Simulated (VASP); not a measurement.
# YNiC2 (Amm2) in VASP: single point with r2SCAN

Aim: the single point of YNiC2 with r2SCAN.

Program: VASP 6.6.1. These are calculated values, not measurements. Logs are shortened: lines on timing, memory, paths and dates and some standing lists are left out, and cuts for length are marked.

### 1 The cell of the first run

Symmetry: Amm2, No. 38, orthorhombic system. The conventional cell has a = 3.612 Å, b = 4.484 Å, c = 5.980 Å, α = 90.00°, β = 90.00°, γ = 90.00°. Within 3.8 Å of Y (site symmetry mm2) lie 12 C at 2.64 to 3.64 Å and 6 Ni at 2.95 Å and 6 Y at 3.61 to 3.74 Å. Within 2.6 Å of Ni (site symmetry mm2) lie 4 C at 1.93 to 1.97 Å. C (site symmetry m) has 1 C at 1.37 Å within 1.8 Å.

### 2 Single point, r2SCAN

POSCAR reads:

```
YNiC2
1.0
    3.6120721826      0.0000000000      0.0000000000
    0.0000000000      2.2421751927      2.9897643214
    0.0000000000     -2.2421751927      2.9897643214
Y Ni C
1 1 2
Direct
    0.0000000000      0.0032978615      0.0032978615
    0.5000000000      0.6131454591      0.6131454591
    0.5000000000      0.4556335208      0.1509231586
    0.5000000000      0.1509231586      0.4556335208
```

INCAR.step1 reads:

```
SYSTEM = YNiC2
ALGO = Normal
EDIFF = 1E-5
ENCUT = 660
GGA = PE
GGA_COMPAT = .FALSE.
ISMEAR = 0
LASPH = .TRUE.
LCHARG = .FALSE.
LREAL = .FALSE.
LWAVE = .TRUE.
NBANDS = 22
NELM = 120
PREC = Accurate
SIGMA = 0.1
```

INCAR.step2 reads:

```
SYSTEM = YNiC2
ALGO = Normal
EDIFF = 1E-6
ENCUT = 660
GGA_COMPAT = .FALSE.
ISIF = 2
ISMEAR = 0
ISTART = 1
LASPH = .TRUE.
LCHARG = .FALSE.
LMIXTAU = .TRUE.
LREAL = .FALSE.
LWAVE = .FALSE.
METAGGA = R2SCAN
NBANDS = 22
NELM = 120
PREC = Accurate
SIGMA = 0.1
```

KPOINTS reads:

```
k-points
0
G
  12 12 12
  0 0 0
```

Potentials or basis: VASP PAW PBE potentials, release 64 (Y_sv, Ni, C).

The run is started by

```bash
cat potpaw_PBE.64/Y_sv/POTCAR potpaw_PBE.64/Ni/POTCAR potpaw_PBE.64/C/POTCAR > POTCAR
cp INCAR.step1 INCAR
mpirun -np 1 vasp_std > vasp.out
cp INCAR.step2 INCAR
mpirun -np 1 vasp_std > vasp.out
```

OUTCAR:

```text
SYSTEM = YNiC2
   EDIFF = 1E-6
   ENCUT = 660
   ISIF = 2
   ISMEAR = 0
   ISTART = 1
   LASPH = .TRUE.
   LREAL = .FALSE.
   METAGGA = R2SCAN
   NELM = 120
   PREC = Accurate

 ion  position               nearest neighbor table
   1  0.000  0.003  0.003-   3 2.64   4 2.64   3 2.64   4 2.64   4 2.67   3 2.67   4 2.67   3 2.67
                             2 2.95   2 2.95   2 2.95   2 2.95   2 2.95   2 2.95
   2  0.500  0.613  0.613-   4 1.93   3 1.93   3 1.97   4 1.97   1 2.95   1 2.95   1 2.95   1 2.95
                             1 2.95   1 2.95
   3  0.500  0.456  0.151-   4 1.37   2 1.93   2 1.97   1 2.64   1 2.64   1 2.67   1 2.67
   4  0.500  0.151  0.456-   3 1.37   2 1.93   2 1.97   1 2.64   1 2.64   1 2.67   1 2.67

  LATTYP: Found a base centered orthorhombic cell.
 ALAT       =     4.4843503854
 B/A-ratio  =     1.3334213719
 C/A-ratio  =     0.8054839324

  Lattice vectors:

 A1 = (   0.0000000000,   2.2421751927,  -2.9897643214)
 A2 = (   0.0000000000,   2.2421751927,   2.9897643214)
 A3 = (   3.6120721826,   0.0000000000,   0.0000000000)

Analysis of symmetry for initial positions (statically):
=====================================================================
 Subroutine PRICEL returns:
 Original cell was already a primitive cell.

 Routine SETGRP: Setting up the symmetry group for a
 base centered orthorhombic supercell.

 Subroutine GETGRP returns: Found  4 space group operations
 (whereof  4 operations were pure point group operations)
 out of a pool of  8 trial point group operations.

The static configuration has the point symmetry C_2v.

Analysis of symmetry for dynamics (positions and initial velocities):
=====================================================================
 Subroutine PRICEL returns:
 Original cell was already a primitive cell.

 Routine SETGRP: Setting up the symmetry group for a
 base centered orthorhombic supercell.

 Subroutine GETGRP returns: Found  4 space group operations
 (whereof  4 operations were pure point group operations)
 out of a pool of  8 trial point group operations.

The dynamic configuration has the point symmetry C_2v.

 Subroutine INISYM returns: Found  4 space group operations
 (whereof  4 operations are pure point group operations),
 and found     1 'primitive' translations

----------------------------------------------------------------------------------------

                                     Primitive cell

  volume of cell :      48.4276

  direct lattice vectors                    reciprocal lattice vectors
     3.612072183  0.000000000  0.000000000     0.276849395  0.000000000  0.000000000
     0.000000000  2.242175193  2.989764321     0.000000000  0.222997740  0.167237262
     0.000000000 -2.242175193  2.989764321     0.000000000 -0.222997740  0.167237262

  length of vectors
     3.612072183  3.737116575  3.737116575     0.276849395  0.278740549  0.278740549

  position of ions in fractional coordinates (direct lattice)
     0.000000000  0.003297862  0.003297862
     0.500000000  0.613145459  0.613145459
     0.500000000  0.455633521  0.150923159
     0.500000000  0.150923159  0.455633521

  ion indices of the primitive-cell ions
   primitive index   ion index
                 1           1
                 2           2
                 3           3
                 4           4

----------------------------------------------------------------------------------------

 KPOINTS: k-points

Automatic generation of k-mesh.
 Grid dimensions read from file:
 generate k-points for:   12   12   12

 Generating k-lattice:

  Cartesian coordinates                     Fractional coordinates (reciprocal lattice)
     0.023070783  0.000000000  0.000000000     0.083333333  0.000000000  0.000000000
     0.000000000  0.018583145  0.013936439     0.000000000  0.083333333  0.000000000
     0.000000000 -0.018583145  0.013936439     0.000000000  0.000000000  0.083333333

  Length of vectors
     0.023070783  0.023228379  0.023228379

  Shift w.r.t. Gamma in fractional coordinates (k-lattice)
     0.000000000  0.000000000  0.000000000

 Subroutine IBZKPT returns following result:
 ===========================================

 Found    301 irreducible k-points:

 Following reciprocal coordinates:
            Coordinates               Weight
  0.000000  0.000000  0.000000      1.000000
  0.083333  0.000000  0.000000      2.000000
  0.166667  0.000000  0.000000      2.000000
  0.250000  0.000000  0.000000      2.000000
  0.333333  0.000000  0.000000      2.000000
  0.416667  0.000000  0.000000      2.000000
[... 16 lines left out ...]
  0.083333  0.250000  0.000000      8.000000
  0.166667  0.250000  0.000000      8.000000
 [... further k-points ...]
   k-points           NKPTS =    301   k-points in BZ     NKDIM =    301   number of bands    NBANDS=     22
   number of dos      NEDOS =    301   number of ions     NIONS =      4
   total plane-waves  NPLWV =  30720
   dimension x,y,z NGX =    30 NGY =   32 NGZ =   32
   dimension x,y,z NGXF=    60 NGYF=   64 NGZF=   64
   ions per type =               1   1   2
   NGX,Y,Z   is equivalent  to a cutoff of  13.81, 14.24, 14.24 a.u.
   NGXF,Y,Z  is equivalent  to a cutoff of  27.62, 28.47, 28.47 a.u.
 SYSTEM =  YNiC2
   PREC   = accura    normal or accurate (medium, high low for compatibility)
   ISTART =      1    job   : 0-new  1-cont  2-samecut
   ICHARG =      0    charge: 1-file 2-atom 10-const
   ISPIN  =      1    spin polarized calculation?
   LNONCOLLINEAR =      F non collinear calculations
   LSORBIT =      F    spin-orbit coupling
   LASPH  =      T    aspherical Exc in radial PAW
   ENCUT  =  660.0 eV  48.51 Ry    6.96 a.u.   7.57  7.83  7.83*2*pi/ulx,y,z
   NELM   =    120;   NELMIN=  2; NELMDL=  0     # of ELM steps
   EDIFF  = 0.1E-05   stopping-criterion for ELM
   LREAL  =      F    real-space projection
   EDIFFG = 0.1E-04   stopping-criterion for IOM
   NSW    =      0    number of steps for IOM
   IBRION =     -1    ionic relax: 0-MD 1-quasi-New 2-CG
   NFREE  =      0    steps in history (QN), initial steepest desc. (CG)
   ISIF   =      2    stress and relaxation
   ISYM   =      2    0-nonsym 1-usesym 2-fastsym
   POTIM  = 0.5000    time-step for ionic-motion
   TEBEG  =    0.0;   TEEND  =   0.0 temperature during run
   PSTRESS=    0.0 pullay stress
   NELECT =      29.0000    total number of electrons
   NUPDOWN=      -1.0000    fix difference up-down
   EMIN   =  10.00;   EMAX   =-10.00  energy-range for DOS
   EFERMI =   0.00;   METHOD = LEGACY
   ISMEAR =     0;   SIGMA  =   0.10  broadening in eV -4-tet -1-fermi 0-gaus
   EFERMI_NEDOS =   21; number of points for ismear=-14 and -15
   IALGO  =     38    algorithm
   IMIX   =      4    mixing-type and parameters
     AMIX     =   0.40;   BMIX     =  1.00
     AMIX_MAG =   1.60;   BMIX_MAG =  1.00
  volume/ion in A,a.u.               =      12.11        81.70
  Fermi-wavevector in a.u.,A,eV,Ry     =   1.379886  2.607606 25.906652  1.904085
  Thomas-Fermi vector in A             =   2.504814
   LORBIT       =      0    0 simple, 1 ext, 2 COOP (PROOUT), +10 PAW based schemes
   METAGGA = R2SCAN    functional components
   LHFCALC =     F    Hartree Fock is set to
   AEXX    =    0.0000 exact exchange contribution
   IVDW    =     0    specifies the selected vdW correction
   LEPSILON=     F    determine dielectric tensor
   LRPA    =     F    only Hartree local field effects (RPA)
 non-spin polarized calculation
 Gauss-broadening in eV      SIGMA  =   0.10
  energy-cutoff  :      660.00
  volume of cell :       48.43
 maximum number of plane-waves:      1894
   NGX = 15   NGY = 15   NGZ = 15

 number of electron      29.0000006 magnetization

 Free energy of the ion-electron system (eV)
  ---------------------------------------------------
  ext. energy  EPLUGINS =         0.00000000
  ---------------------------------------------------
  free energy    TOTEN  =       -53.91137732 eV

  energy without entropy =      -53.90555115  energy(sigma->0) =      -53.90846423

 E-fermi :   7.0027     XC(G=0): -12.4749

 val. band max:        6.9968408977   @ k =   0.1667  -0.3333   0.2500
 cond. band min:       7.0073001016   @ k =   0.1667  -0.4167   0.0833
 fundamental gap:      0.0104592039
 Fermi energy:         7.0027426457

 k-point     1 :       0.0000    0.0000    0.0000
  band No.  band energies     occupation
      1     -37.2278      2.00000
      2     -16.5868      2.00000
      3     -16.5166      2.00000
      4     -16.4795      2.00000
      5      -9.9763      2.00000
      6      -2.0148      2.00000
[... 14 lines left out ...]
     21      11.9442      0.00000
     22      13.1641      0.00000

 k-point     2 :       0.0833    0.0000    0.0000
  band No.  band energies     occupation
      1     -37.2261      2.00000
      2     -16.6231      2.00000
      3     -16.5135      2.00000
      4     -16.4744      2.00000
      5      -9.9287      2.00000
      6      -1.9944      2.00000
[... 14 lines left out ...]
     21      12.3797      0.00000
     22      13.2265      0.00000

 k-point     3 :       0.1667    0.0000    0.0000
  band No.  band energies     occupation
      1     -37.2214      2.00000
      2     -16.7185      2.00000
      3     -16.5051      2.00000
      4     -16.4621      2.00000
      5      -9.7999      2.00000
      6      -1.9375      2.00000
[... 14 lines left out ...]
     21      13.1989      0.00000
     22      13.3409      0.00000

 k-point     4 :       0.2500    0.0000    0.0000
  band No.  band energies     occupation
      1     -37.2151      2.00000
      2     -16.8432      2.00000
      3     -16.4937      2.00000
      4     -16.4462      2.00000
      5      -9.6258      2.00000
      6      -1.8573      2.00000
[... 14 lines left out ...]
     21      13.3362      0.00000
     22      13.9954      0.00000

 k-point     5 :       0.3333    0.0000    0.0000
  band No.  band energies     occupation
      1     -37.2087      2.00000
      2     -16.9626      2.00000
      3     -16.4821      2.00000
      4     -16.4306      2.00000
      5      -9.4531      2.00000
      6      -1.7738      2.00000
[... 14 lines left out ...]
     21      13.2092      0.00000
     22      14.5697      0.00000

 k-point     6 :       0.4167    0.0000    0.0000
  band No.  band energies     occupation
      1     -37.2041      2.00000
      2     -17.0472      2.00000
      3     -16.4737      2.00000
      4     -16.4192      2.00000
      5      -9.3270      2.00000
      6      -1.7105      2.00000
[... 14 lines left out ...]
     21      13.9239      0.00000
     22      14.7828      0.00000

 k-point     7 :       0.5000    0.0000    0.0000
  band No.  band energies     occupation
      1     -37.2024      2.00000
      2     -17.0776      2.00000
      3     -16.4706      2.00000
      4     -16.4150      2.00000
      5      -9.2808      2.00000
      6      -1.6869      2.00000
[... 324 lines left out ...]
      6      -1.9639      2.00000
[... 14 lines left out ...]
     21      13.7399      0.00000
     22      14.3507      0.00000

 k-point    21 :       0.5000    0.1667    0.0000
  band No.  band energies     occupation
      1     -37.1985      2.00000
      2     -17.0470      2.00000
      3     -16.5149      2.00000
      4     -16.4348      2.00000
      5      -9.2872      2.00000
      6      -1.9292      2.00000
[... 14 lines left out ...]
     21      14.0559      0.00000
     22      14.2514      0.00000

 k-point    22 :       0.0000    0.2500    0.0000
  band No.  band energies     occupation
      1     -37.2192      2.00000
      2     -16.6684      2.00000
      3     -16.5690      2.00000
      4     -16.4939      2.00000
      5      -9.6539      2.00000
      6      -2.6445      2.00000
[... 14 lines left out ...]
     21      12.7219      0.00000
     22      13.0105      0.00000

 k-point    23 :       0.0833    0.2500    0.0000
  band No.  band energies     occupation
      1     -37.2175      2.00000
      2     -16.6657      2.00000
      3     -16.5975      2.00000
      4     -16.4900      2.00000
      5      -9.6274      2.00000
      6      -2.6172      2.00000
[... 14 lines left out ...]
     21      12.7845      0.00000
     22      13.1574      0.00000

 k-point    24 :       0.1667    0.2500    0.0000
  band No.  band energies     occupation
      1     -37.2131      2.00000
      2     -16.6993      2.00000
      3     -16.6324      2.00000
      4     -16.4798      2.00000
      5      -9.5568      2.00000
      6      -2.5405      2.00000
[... 14 lines left out ...]
     21      12.9488      0.00000
     22      13.4578      0.00000

 [... further k-points ...]
[... 5 lines left out ...]
  --------------------------------------------------------------------------------------
  -------------------------------------------------------------------------------------
  Total       -0.1003027      0.1511599      0.1088873      0.0000000      0.0000000      0.0000000
  in kB       -3.3184120      5.0009716      3.6024230      0.0000000      0.0000000      0.0000000
  external PRESSURE =       1.7616608 kB  Pullay stress =       0.0000000 kB

 VOLUME and BASIS-vectors are now :
 -----------------------------------------------------------------------------
  energy-cutoff  :      660.00
  volume of cell :       48.43
      direct lattice vectors                 reciprocal lattice vectors
     3.612072183  0.000000000  0.000000000     0.276849395  0.000000000  0.000000000
     0.000000000  2.242175193  2.989764321     0.000000000  0.222997740  0.167237262
     0.000000000 -2.242175193  2.989764321     0.000000000 -0.222997740  0.167237262

 POSITION                                       TOTAL-FORCE (eV/Angst)
 -----------------------------------------------------------------------------------
      0.00000      0.00000      0.01972         0.000000      0.000000     -0.004051
      1.80604      0.00000      3.66632         0.000000      0.000000      0.054789
      1.80604      0.68321      1.81346         0.000000      0.073842     -0.025369
      1.80604     -0.68321      1.81346         0.000000     -0.073842     -0.025369
 -----------------------------------------------------------------------------------
    total drift:                                0.000000      0.000000     -0.007182

  FREE ENERGIE OF THE ION-ELECTRON SYSTEM (eV)
  ---------------------------------------------------
  free  energy   TOTEN  =       -53.9113773225 eV

  energy  without entropy=      -53.9055511455  energy(sigma->0) =      -53.90846423
```

Run time: 39 min. Hardware: 1 thread of Intel Xeon 8259CL, shared host; peak memory 0.62 GiB.

What came out:

* Free energy: -53.9114 eV
* Pressure: 0.2 GPa
* Largest force: 0.078 eV/Å
* Band gap on the k mesh: zero (an odd number of electrons rules out a gap without spin polarisation)

Forces on the atoms (eV/Å):
```
Y    0.000  0.000 -0.004
Ni   0.000  0.000  0.055
C    0.000  0.074 -0.025
C    0.000 -0.074 -0.025
```

Stress tensor (GPa, compression positive):
```
-0.33  0.00  0.00
 0.00  0.50  0.00
 0.00  0.00  0.36
```

Caveat: the PAW data sets were made with another functional, which shifts forces and pressure a little.
